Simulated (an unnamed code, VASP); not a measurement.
# Cross-check of K2BiF5 (Pnma) between VASP and the unnamed code, part 2 of 2

Wanted: the spread between two codes on one cell, functional and k mesh. Of the first pair: The structure shown is the start of the unnamed-code relaxation below; VASP solves that cell, so the two are compared at the walk's first step.

VASP 6.6.1 and the unnamed code.

So far. Step 3 (VASP: single point, PBEsol, start cell, pair 1): The run ends at a pressure of 0.28 GPa, with forces up to 0.050 eV/Å.

## (6) VASP: single point, PBEsol, relaxed cell, pair 2

Level of this step: PBEsol; plane waves and PAW (K_sv, Bi_d, F) (VASP).

The same cell, functional, mesh and smearing now go to VASP, with its own data sets.

File INCAR:

```
SYSTEM = K2BiF5
PREC = Accurate
ENCUT = 600
EDIFF = 1E-06
NELM = 120
ISMEAR = -1
SIGMA = 0.01
LREAL = Auto
ALGO = Normal
GGA = PS
NBANDS = 160
LORBIT = 11
LWAVE = .FALSE.
LCHARG = .FALSE.
ISIF = 2
LASPH = .TRUE.
GGA_COMPAT = .FALSE.
EFERMI = MIDGAP
KPAR = 4
```

File POSCAR:

```
K2BiF5
1.0
   11.3672469006      0.0000000000      0.0000000000
    0.0000000000      7.4690592674      0.0000000000
    0.0000000000      0.0000000000      6.5871293894
K Bi F
8 4 20
Direct
    0.6697045938      0.0003811569      0.9983606952
    0.6697045938      0.4996188431      0.9983606952
    0.8302954062      0.5003811569      0.4983606952
    0.1697045938      0.4996188431      0.5016393048
    0.3302954062      0.5003811569      0.0016393048
    0.1697045938      0.0003811569      0.5016393048
    0.8302954062      0.9996188431      0.4983606952
    0.3302954062      0.9996188431      0.0016393048
    0.0449545904      0.2500000000      0.0607742164
    0.5449545904      0.2500000000      0.4392257836
    0.4550454096      0.7500000000      0.5607742164
    0.9550454096      0.7500000000      0.9392257836
    0.7824942138      0.7500000000      0.7786833732
    0.9034919895      0.4550116264      0.8912562347
    0.6705150215      0.2500000000      0.6970125853
    0.4034919895      0.4550116264      0.6087437653
    0.5965080105      0.5449883736      0.3912562347
    0.2824942138      0.7500000000      0.7213166268
    0.5097061814      0.7500000000      0.8935843831
    0.0097061814      0.7500000000      0.6064156169
    0.7175057862      0.2500000000      0.2786833732
    0.9034919895      0.0449883736      0.8912562347
    0.3294849785      0.7500000000      0.3029874147
    0.1705150215      0.2500000000      0.8029874147
    0.2175057862      0.2500000000      0.2213166268
    0.5965080105      0.9550116264      0.3912562347
    0.9902938186      0.2500000000      0.3935843831
    0.4902938186      0.2500000000      0.1064156169
    0.4034919895      0.0449883736      0.6087437653
    0.0965080105      0.9550116264      0.1087437653
    0.8294849785      0.7500000000      0.1970125853
    0.0965080105      0.5449883736      0.1087437653
```

File KPOINTS:

```
Automatic mesh
0
Gamma
3 4 4
0 0 0
```

The projector-augmented-wave data sets are K_sv, Bi_d and F (PBE family, release 64).

Started as:

```sh
> mpirun -np 4 vasp_std
```

The program printed:

```text
[banner, memory and clock lines left out]
running    4 mpi-ranks, on    1 nodes
[...]
[... a notice as in an earlier step ...]

 LDA part: xc-table for (Slater+PW92), standard interpolation
 POSCAR, INCAR and KPOINTS ok, starting setup
[...]
entering main loop
       N       E                     dE             d eps       ncg     rms          rms(c)
DAV:   1     0.357893285837E+04    0.35789E+04   -0.14840E+05  5760   0.199E+03
DAV:   2     0.406338385872E+03   -0.31726E+04   -0.30319E+04  6168   0.551E+02
DAV:   3    -0.128660869044E+03   -0.53500E+03   -0.52331E+03  6576   0.230E+02
DAV:   4    -0.165676635039E+03   -0.37016E+02   -0.36702E+02  7144   0.608E+01
[...]
DAV:  14    -0.150348933847E+03   -0.81280E-05   -0.35059E-05  7504   0.264E-02    0.641E-03
DAV:  15    -0.150348937518E+03   -0.36706E-05   -0.14814E-05  6640   0.156E-02    0.428E-03
DAV:  16    -0.150348937723E+03   -0.20523E-06   -0.14694E-06  4472   0.724E-03
   1 F= -.15034894E+03 E0= -.15034894E+03  d E =0.000000E+00
```

Parts of OUTCAR (step 6):

```text
  Total       -0.0066227     -0.0929589     -0.0351497      0.0000000      0.0000000      0.0000000
  in kB       -0.0189727     -0.2663079     -0.1006966      0.0000000      0.0000000      0.0000000
  external PRESSURE =      -0.1286591 kB  Pullay stress =       0.0000000 kB

 POSITION                                       TOTAL-FORCE (eV/Angst)
 -----------------------------------------------------------------------------------
      7.61270      0.00285      6.57633        -0.004519      0.001756     -0.001443
      7.61270      3.73168      6.57633        -0.004519     -0.001756     -0.001443
      9.43817      3.73738      3.28277         0.004519      0.001756     -0.001443
      1.92907      3.73168      3.30436        -0.004519     -0.001756      0.001443
      3.75455      3.73738      0.01080         0.004519      0.001756      0.001443
      1.92907      0.00285      3.30436        -0.004519      0.001756      0.001443
      9.43817      7.46621      3.28277         0.004519     -0.001756     -0.001443
      3.75455      7.46621      0.01080         0.004519     -0.001756      0.001443
      0.51101      1.86726      0.40033        -0.061987     -0.000000     -0.012115
      6.19463      1.86726      2.89324        -0.061987     -0.000000      0.012115
      5.17261      5.60179      3.69389         0.061987     -0.000000     -0.012115
     10.85624      5.60179      6.18680         0.061987     -0.000000      0.012115
      8.89480      5.60179      5.12929        -0.029882     -0.000000     -0.017066
     10.27022      3.39851      5.87082         0.004684     -0.018942      0.003328
[...]
-----------------------------------------------------------------------------------
    total drift:                               -0.000000     -0.000000      0.000000

  FREE ENERGIE OF THE ION-ELECTRON SYSTEM (eV)
  ---------------------------------------------------
  free  energy   TOTEN  =      -150.3489377230 eV

  energy  without entropy=     -150.3489377230  energy(sigma->0) =     -150.34893772

[... 1 part as in an earlier step ...]

[... 2 further parts left out ...]
[key lines of the parts left out:]
E-fermi :   2.0716
```

The run ends at a pressure of -0.01 GPa, with forces up to 0.063 eV/Å.

## (7) Comparison

What differs besides the data sets and the points named for the pairs above, as far as they apply: the cutoff is 420 eV in the unnamed code and 600 eV in VASP (PREC = Accurate, projectors in real space); the unnamed code's pressure holds a Pulay correction, VASP's none. Total energies have different zeros and are not compared.

Compared:

```
              quantity  unnamed  VASP  difference
        pressure (GPa)    0.01  -0.01       +0.02
gap on the k mesh (eV)   4.789  4.784      +0.004
```

The largest component of a force difference here is 62 meV/Å. A gap on the mesh is an upper bound, since the band edges may lie between its points; neither run holds spin-orbit coupling, which can move the band edges of a compound of Bi.

## (8) Summary of results

```
r.m.s. force difference (single point, PBEsol, start cell, pair 1)   : 22 meV/Å
r.m.s. force difference (single point, PBEsol, relaxed cell, pair 2) : 18 meV/Å
```

The r.m.s. force difference is 22 meV/Å (single point, PBEsol, start cell, pair 1), beyond the 12 meV/Å picked in this series as the mark of a large difference. What causes the difference of the single point, PBEsol, start cell, pair 1 pair stays open here. What causes the difference of the single point, PBEsol, relaxed cell, pair 2 pair stays open here. Such differences can come from data sets, numerical settings and the points named under the comparisons, not from the functional's error against experiment.

[Lines on the potential files, build, host, timing and source positions are cut from VASP's logs without a mark.]

[Logs are printed without paths, hosts, clocks, repeated set-up lines and the standing remarks that a program may print on its own settings, such as how far it seeks lower states.]

[Hosts, paths, dates, database ids (printed as entryN), source tags and the programs' standing remarks are cut or masked in the printed files.]

[VASP runs that did not converge can be left out without a line of their own.]
